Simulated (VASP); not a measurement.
# BeNi (Pm-3m) in VASP: notebook

BeNi is run at these levels: PBEsol; tasks: single point.

Program: VASP 6.6.1. These are calculated values, not measurements. Logs are shortened: lines on timing, memory, paths and dates and some standing lists are left out, and cuts for length are marked.

## 1. The cell of the first run

The structure is cubic, space group Pm-3m (No. 221). The conventional cell has a = 2.587 Å, b = 2.587 Å, c = 2.587 Å, α = 90.00°, β = 90.00°, γ = 90.00°. Within 3.0 Å of Be (site symmetry m-3m) lie 8 Ni at 2.24 Å and 6 Be at 2.59 Å. Within 3.0 Å of Ni (site symmetry m-3m) lie 8 Be at 2.24 Å and 6 Ni at 2.59 Å.

## 2. Single point, PBEsol, non-collinear spin, typed start, spin-orbit coupling

File INCAR:

```
ALGO = Normal ; EDIFF = 1E-6
ENCUT = 600 ; GGA = PS
GGA_COMPAT = F ; ISIF = 2
ISMEAR = -1 ; LASPH = T
LCHARG = F ; LMAXMIX = 4
LORBIT = 11 ; LORBMOM = T
LREAL = F ; LSORBIT = T
LWAVE = F ; MAGMOM = 0 0 0 1.5 0 0
NBANDS = 24 ; NELM = 200
PREC = Accurate ; SIGMA = 0.1
```

File KPOINTS:

```
k-points
0
Gamma
  6 6 6
```

File POSCAR:

```
BeNi
1.0
    2.5870000000      0.0000000000      0.0000000000
    0.0000000000      2.5870000000      0.0000000000
    0.0000000000      0.0000000000      2.5870000000
Be Ni
1 1
Direct
    0.0000000000      0.0000000000      0.0000000000
    0.5000000000      0.5000000000      0.5000000000
```

Potentials or basis: VASP PAW PBE potentials, release 64 (Be, Ni).

Launch:

```console
$ cat potpaw_PBE.64/Be/POTCAR potpaw_PBE.64/Ni/POTCAR > POTCAR
$ mpirun -np 1 vasp_ncl > vasp.out
```

OUTCAR:

```text
EDIFF = 1E-6
   ENCUT = 600
   GGA = PS
   ISIF = 2
   ISMEAR = -1
   LASPH = T
   LORBIT = 11
   LREAL = F
   LSORBIT = T
   NELM = 200
   PREC = Accurate

 ion  position               nearest neighbor table
   1  0.000  0.000  0.000-   2 2.24   2 2.24   2 2.24   2 2.24   2 2.24   2 2.24   2 2.24   2 2.24

   2  0.500  0.500  0.500-   1 2.24   1 2.24   1 2.24   1 2.24   1 2.24   1 2.24   1 2.24   1 2.24

  LATTYP: Found a simple cubic cell.
 ALAT       =     2.5870000000

  Lattice vectors:

 A1 = (   2.5870000000,   0.0000000000,   0.0000000000)
 A2 = (   0.0000000000,   2.5870000000,   0.0000000000)
 A3 = (   0.0000000000,   0.0000000000,   2.5870000000)

Analysis of symmetry for initial positions (statically):
=====================================================================
 Subroutine PRICEL returns:
 Original cell was already a primitive cell.

 Routine SETGRP: Setting up the symmetry group for a
 simple cubic supercell.

 Subroutine GETGRP returns: Found 48 space group operations
 (whereof 48 operations were pure point group operations)
 out of a pool of 48 trial point group operations.

The static configuration has the point symmetry O_h .

Analysis of symmetry for dynamics (positions and initial velocities):
=====================================================================
 Subroutine PRICEL returns:
 Original cell was already a primitive cell.

 Routine SETGRP: Setting up the symmetry group for a
 simple cubic supercell.

 Subroutine GETGRP returns: Found 48 space group operations
 (whereof 48 operations were pure point group operations)
 out of a pool of 48 trial point group operations.

The dynamic configuration has the point symmetry O_h .

Analysis of structural, dynamic, and magnetic symmetry:
=====================================================================
 Subroutine PRICEL returns:
 Original cell was already a primitive cell.

 Routine SETGRP: Setting up the symmetry group for a
 simple cubic supercell.

 Subroutine GETGRP returns: Found  8 space group operations
 (whereof  8 operations were pure point group operations)
 out of a pool of 48 trial point group operations.

The overall configuration has the point symmetry C_4h.

 Subroutine INISYM returns: Found  8 space group operations
 (whereof  8 operations are pure point group operations),
 and found     1 'primitive' translations

----------------------------------------------------------------------------------------

                                     Primitive cell

  volume of cell :      17.3137

  direct lattice vectors                    reciprocal lattice vectors
     2.587000000  0.000000000  0.000000000     0.386548125  0.000000000  0.000000000
     0.000000000  2.587000000  0.000000000     0.000000000  0.386548125  0.000000000
     0.000000000  0.000000000  2.587000000     0.000000000  0.000000000  0.386548125

  length of vectors
     2.587000000  2.587000000  2.587000000     0.386548125  0.386548125  0.386548125

  position of ions in fractional coordinates (direct lattice)
     0.000000000  0.000000000  0.000000000
     0.500000000  0.500000000  0.500000000

  ion indices of the primitive-cell ions
   primitive index   ion index
                 1           1
                 2           2

----------------------------------------------------------------------------------------

 KPOINTS: k-points

Automatic generation of k-mesh.
 Grid dimensions read from file:
 generate k-points for:    6    6    6

 Generating k-lattice:

  Cartesian coordinates                     Fractional coordinates (reciprocal lattice)
     0.064424688  0.000000000  0.000000000     0.166666667  0.000000000  0.000000000
     0.000000000  0.064424688  0.000000000     0.000000000  0.166666667  0.000000000
     0.000000000  0.000000000  0.064424688     0.000000000  0.000000000  0.166666667

  Length of vectors
     0.064424688  0.064424688  0.064424688

  Shift w.r.t. Gamma in fractional coordinates (k-lattice)
     0.000000000  0.000000000  0.000000000

 Subroutine IBZKPT returns following result:
 ===========================================

 Found     44 irreducible k-points:

 Following reciprocal coordinates:
            Coordinates               Weight
  0.000000  0.000000  0.000000      1.000000
  0.166667  0.000000  0.000000      2.000000
  0.000000  0.166667  0.000000      4.000000
  0.333333  0.000000  0.000000      2.000000
  0.000000  0.333333  0.000000      4.000000
[... 43 lines left out ...]
   NFREE  =      0    steps in history (QN), initial steepest desc. (CG)
   ISIF   =      2    stress and relaxation
   ISYM   =      2    0-nonsym 1-usesym 2-fastsym
   POTIM  = 0.5000    time-step for ionic-motion
   TEBEG  =    0.0;   TEEND  =   0.0 temperature during run
   PSTRESS=    0.0 pullay stress
   NELECT =      12.0000    total number of electrons
   NUPDOWN=      -1.0000    fix difference up-down
   EMIN   =  10.00;   EMAX   =-10.00  energy-range for DOS
   EFERMI =   0.00;   METHOD = LEGACY
   ISMEAR =    -1;   SIGMA  =   0.10  broadening in eV -4-tet -1-fermi 0-gaus
   EFERMI_NEDOS =   21; number of points for ismear=-14 and -15
   IALGO  =     38    algorithm
   IMIX   =      4    mixing-type and parameters
     AMIX     =   0.40;   BMIX     =  1.00
     AMIX_MAG =   1.60;   BMIX_MAG =  1.00
  volume/ion in A,a.u.               =       8.66        58.42
  Fermi-wavevector in a.u.,A,eV,Ry     =   1.448790  2.737816 28.558532  2.098993
  Thomas-Fermi vector in A             =   2.566591
   LORBIT       =     11    0 simple, 1 ext, 2 COOP (PROOUT), +10 PAW based schemes
   GGA     = PS    functional components
   LHFCALC =     F    Hartree Fock is set to
   AEXX    =    0.0000 exact exchange contribution
   IVDW    =     0    specifies the selected vdW correction
   LEPSILON=     F    determine dielectric tensor
   LRPA    =     F    only Hartree local field effects (RPA)
  energy-cutoff  :      600.00
  volume of cell :       17.31
 maximum number of plane-waves:      1176
 NGX is ok and might be reduce to    24
   NGX = 11   NGY = 11   NGZ = 11

 number of electron      12.0000000 magnetization       1.5000000      0.0000000      0.0000000

 number of electron      12.0000005 magnetization      -0.0163368     -0.0000000     -0.0000000

 number of electron      12.0000003 magnetization       0.0555263     -0.0000000      0.0000000

 number of electron      12.0000004 magnetization      -0.0003253      0.0000000     -0.0000000

 Free energy of the ion-electron system (eV)
  ---------------------------------------------------
  ext. energy  EPLUGINS =         0.00000000
  ---------------------------------------------------
  free energy    TOTEN  =       -11.12193273 eV

  energy without entropy =      -11.08581379  energy(sigma->0) =      -11.10387326

 E-fermi :   9.0335     XC(G=0): -12.6369

 val. band max:        8.8996248201   @ k =   0.3333   0.0000   0.5000
 cond. band min:       9.0457264266   @ k =   0.1667   0.5000   0.5000
 fundamental gap:      0.1461016065
 Fermi energy:         9.0335319534

 k-point     1 :       0.0000    0.0000    0.0000
  band No.  band energies     occupation
      1      -1.3091      1.00000
      2      -1.3091      1.00000
      3       5.4705      1.00000
      4       5.4705      1.00000
      5       5.4710      1.00000
      6       5.4710      1.00000
[... 637 lines left out ...]
     23      28.2181      0.00000
     24      28.2182      0.00000

 [... further k-points ...]

------------------------ aborting loop because EDIFF is reached ----------------------------------------

  FORCE on cell =-STRESS in cart. coord.  units (eV):
  Direction    XX          YY          ZZ          XY          YZ          ZX
  --------------------------------------------------------------------------------------
  -------------------------------------------------------------------------------------
  Total       -0.0411662     -0.0411436     -0.0411436      0.0000000      0.0000000      0.0000000
  in kB       -3.8094495     -3.8073546     -3.8073546      0.0000000      0.0000000      0.0000000
  external PRESSURE =      -3.8080529 kB  Pullay stress =       0.0000000 kB

 VOLUME and BASIS-vectors are now :
 -----------------------------------------------------------------------------
  energy-cutoff  :      600.00
  volume of cell :       17.31
      direct lattice vectors                 reciprocal lattice vectors
     2.587000000  0.000000000  0.000000000     0.386548125  0.000000000  0.000000000
     0.000000000  2.587000000  0.000000000     0.000000000  0.386548125  0.000000000
     0.000000000  0.000000000  2.587000000     0.000000000  0.000000000  0.386548125

 POSITION                                       TOTAL-FORCE (eV/Angst)
 -----------------------------------------------------------------------------------
      0.00000      0.00000      0.00000         0.000000      0.000000      0.000000
      1.29350      1.29350      1.29350         0.000000      0.000000      0.000000
 -----------------------------------------------------------------------------------
    total drift:                                0.000000     -0.000000     -0.000000

  FREE ENERGIE OF THE ION-ELECTRON SYSTEM (eV)
  ---------------------------------------------------
  free  energy   TOTEN  =       -11.1219327334 eV

  energy  without entropy=      -11.0858137868  energy(sigma->0) =      -11.10387326

 orbital moment (x)

 # of ion     p       d       tot
 ----------------------------------------
  1        -0.000   0.000  -0.000
  2         0.000  -0.000  -0.000
 ----------------------------------------
           -0.000  -0.000  -0.000

 orbital moment (y)

 # of ion     p       d       tot
 ----------------------------------------
  1        -0.000   0.000  -0.000
  2        -0.000  -0.000  -0.000
 ----------------------------------------
           -0.000  -0.000  -0.000

 orbital moment (z)

 # of ion     p       d       tot
 ----------------------------------------
  1        -0.000   0.000  -0.000
  2         0.000  -0.000  -0.000
 ----------------------------------------
            0.000  -0.000  -0.000

 Spin-Orbit-Coupling matrix elements

 Ion:    1  E_soc:     -0.0000058
 l=   1
     0.0000000    -0.0000010    -0.0000010
    -0.0000010     0.0000000    -0.0000010
    -0.0000010    -0.0000010     0.0000000
 l=   2
     0.0000000     0.0000000     0.0000000     0.0000000     0.0000000
     0.0000000     0.0000000     0.0000000     0.0000000     0.0000000
     0.0000000     0.0000000     0.0000000     0.0000000     0.0000000
     0.0000000     0.0000000     0.0000000     0.0000000     0.0000000
     0.0000000     0.0000000     0.0000000     0.0000000     0.0000000
 l=   3
     0.0000000     0.0000000     0.0000000     0.0000000     0.0000000     0.0000000     0.0000000
     0.0000000     0.0000000     0.0000000     0.0000000     0.0000000     0.0000000     0.0000000
     0.0000000     0.0000000     0.0000000     0.0000000     0.0000000     0.0000000     0.0000000
     0.0000000     0.0000000     0.0000000     0.0000000     0.0000000     0.0000000     0.0000000
     0.0000000     0.0000000     0.0000000     0.0000000     0.0000000     0.0000000     0.0000000
     0.0000000     0.0000000     0.0000000     0.0000000     0.0000000     0.0000000     0.0000000
     0.0000000     0.0000000     0.0000000     0.0000000     0.0000000     0.0000000     0.0000000

 Ion:    2  E_soc:     -0.0157767
 l=   1
     0.0000000    -0.0004417    -0.0004417
    -0.0004417     0.0000000    -0.0004417
    -0.0004417    -0.0004417     0.0000000
 l=   2
     0.0000000    -0.0002683     0.0000000    -0.0002683    -0.0019195
    -0.0002683     0.0000000    -0.0014396    -0.0002683    -0.0004799
     0.0000000    -0.0014396     0.0000000    -0.0014396     0.0000000
    -0.0002683    -0.0002683    -0.0014396     0.0000000    -0.0004799
    -0.0019195    -0.0004799     0.0000000    -0.0004799     0.0000000
 l=   3
     0.0000000     0.0000000     0.0000000     0.0000000     0.0000000     0.0000000     0.0000000
     0.0000000     0.0000000     0.0000000     0.0000000     0.0000000     0.0000000     0.0000000
     0.0000000     0.0000000     0.0000000     0.0000000     0.0000000     0.0000000     0.0000000
     0.0000000     0.0000000     0.0000000     0.0000000     0.0000000     0.0000000     0.0000000
     0.0000000     0.0000000     0.0000000     0.0000000     0.0000000     0.0000000     0.0000000
     0.0000000     0.0000000     0.0000000     0.0000000     0.0000000     0.0000000     0.0000000
     0.0000000     0.0000000     0.0000000     0.0000000     0.0000000     0.0000000     0.0000000

 total charge

# of ion       s       p       d       tot
------------------------------------------
    1        0.444   0.711   0.000   1.155
    2        0.519   0.631   8.423   9.573
--------------------------------------------------
tot          0.964   1.342   8.423  10.729

 magnetization (x)

# of ion       s       p       d       tot
------------------------------------------
    1        0.000   0.000   0.000   0.000
    2       -0.000  -0.000  -0.000  -0.000
--------------------------------------------------
tot         -0.000   0.000  -0.000  -0.000

 magnetization (y)

# of ion       s       p       d       tot
------------------------------------------
    1        0.000   0.000   0.000   0.000
    2        0.000   0.000   0.000   0.000
--------------------------------------------------
tot          0.000   0.000   0.000   0.000

 magnetization (z)

# of ion       s       p       d       tot
------------------------------------------
    1       -0.000   0.000   0.000  -0.000
    2        0.000   0.000   0.000   0.000
--------------------------------------------------
tot         -0.000   0.000   0.000   0.000
```

Wall time 22 s (1 thread of Intel Xeon 8481C, shared host); peak memory 0.21 GiB.

Results:

| Quantity | Value |
| --- | --- |
| Free energy | -11.1219 eV |
| Pressure | -0.4 GPa |
| Net moment | 0.00 μB per cell |
| Valence electrons inside the program's atomic spheres | Be 1.16; Ni 9.57 |

Moments on the atoms (μB; x, y, z):
```
Be  0.00 0.00 0.00
Ni  0.00 0.00 0.00
```

Caveat: the k points lie up to 0.40 Å⁻¹ apart; the PAW data sets were made with another functional, which shifts forces and pressure a little.

(Continued in part 2 of 2.)
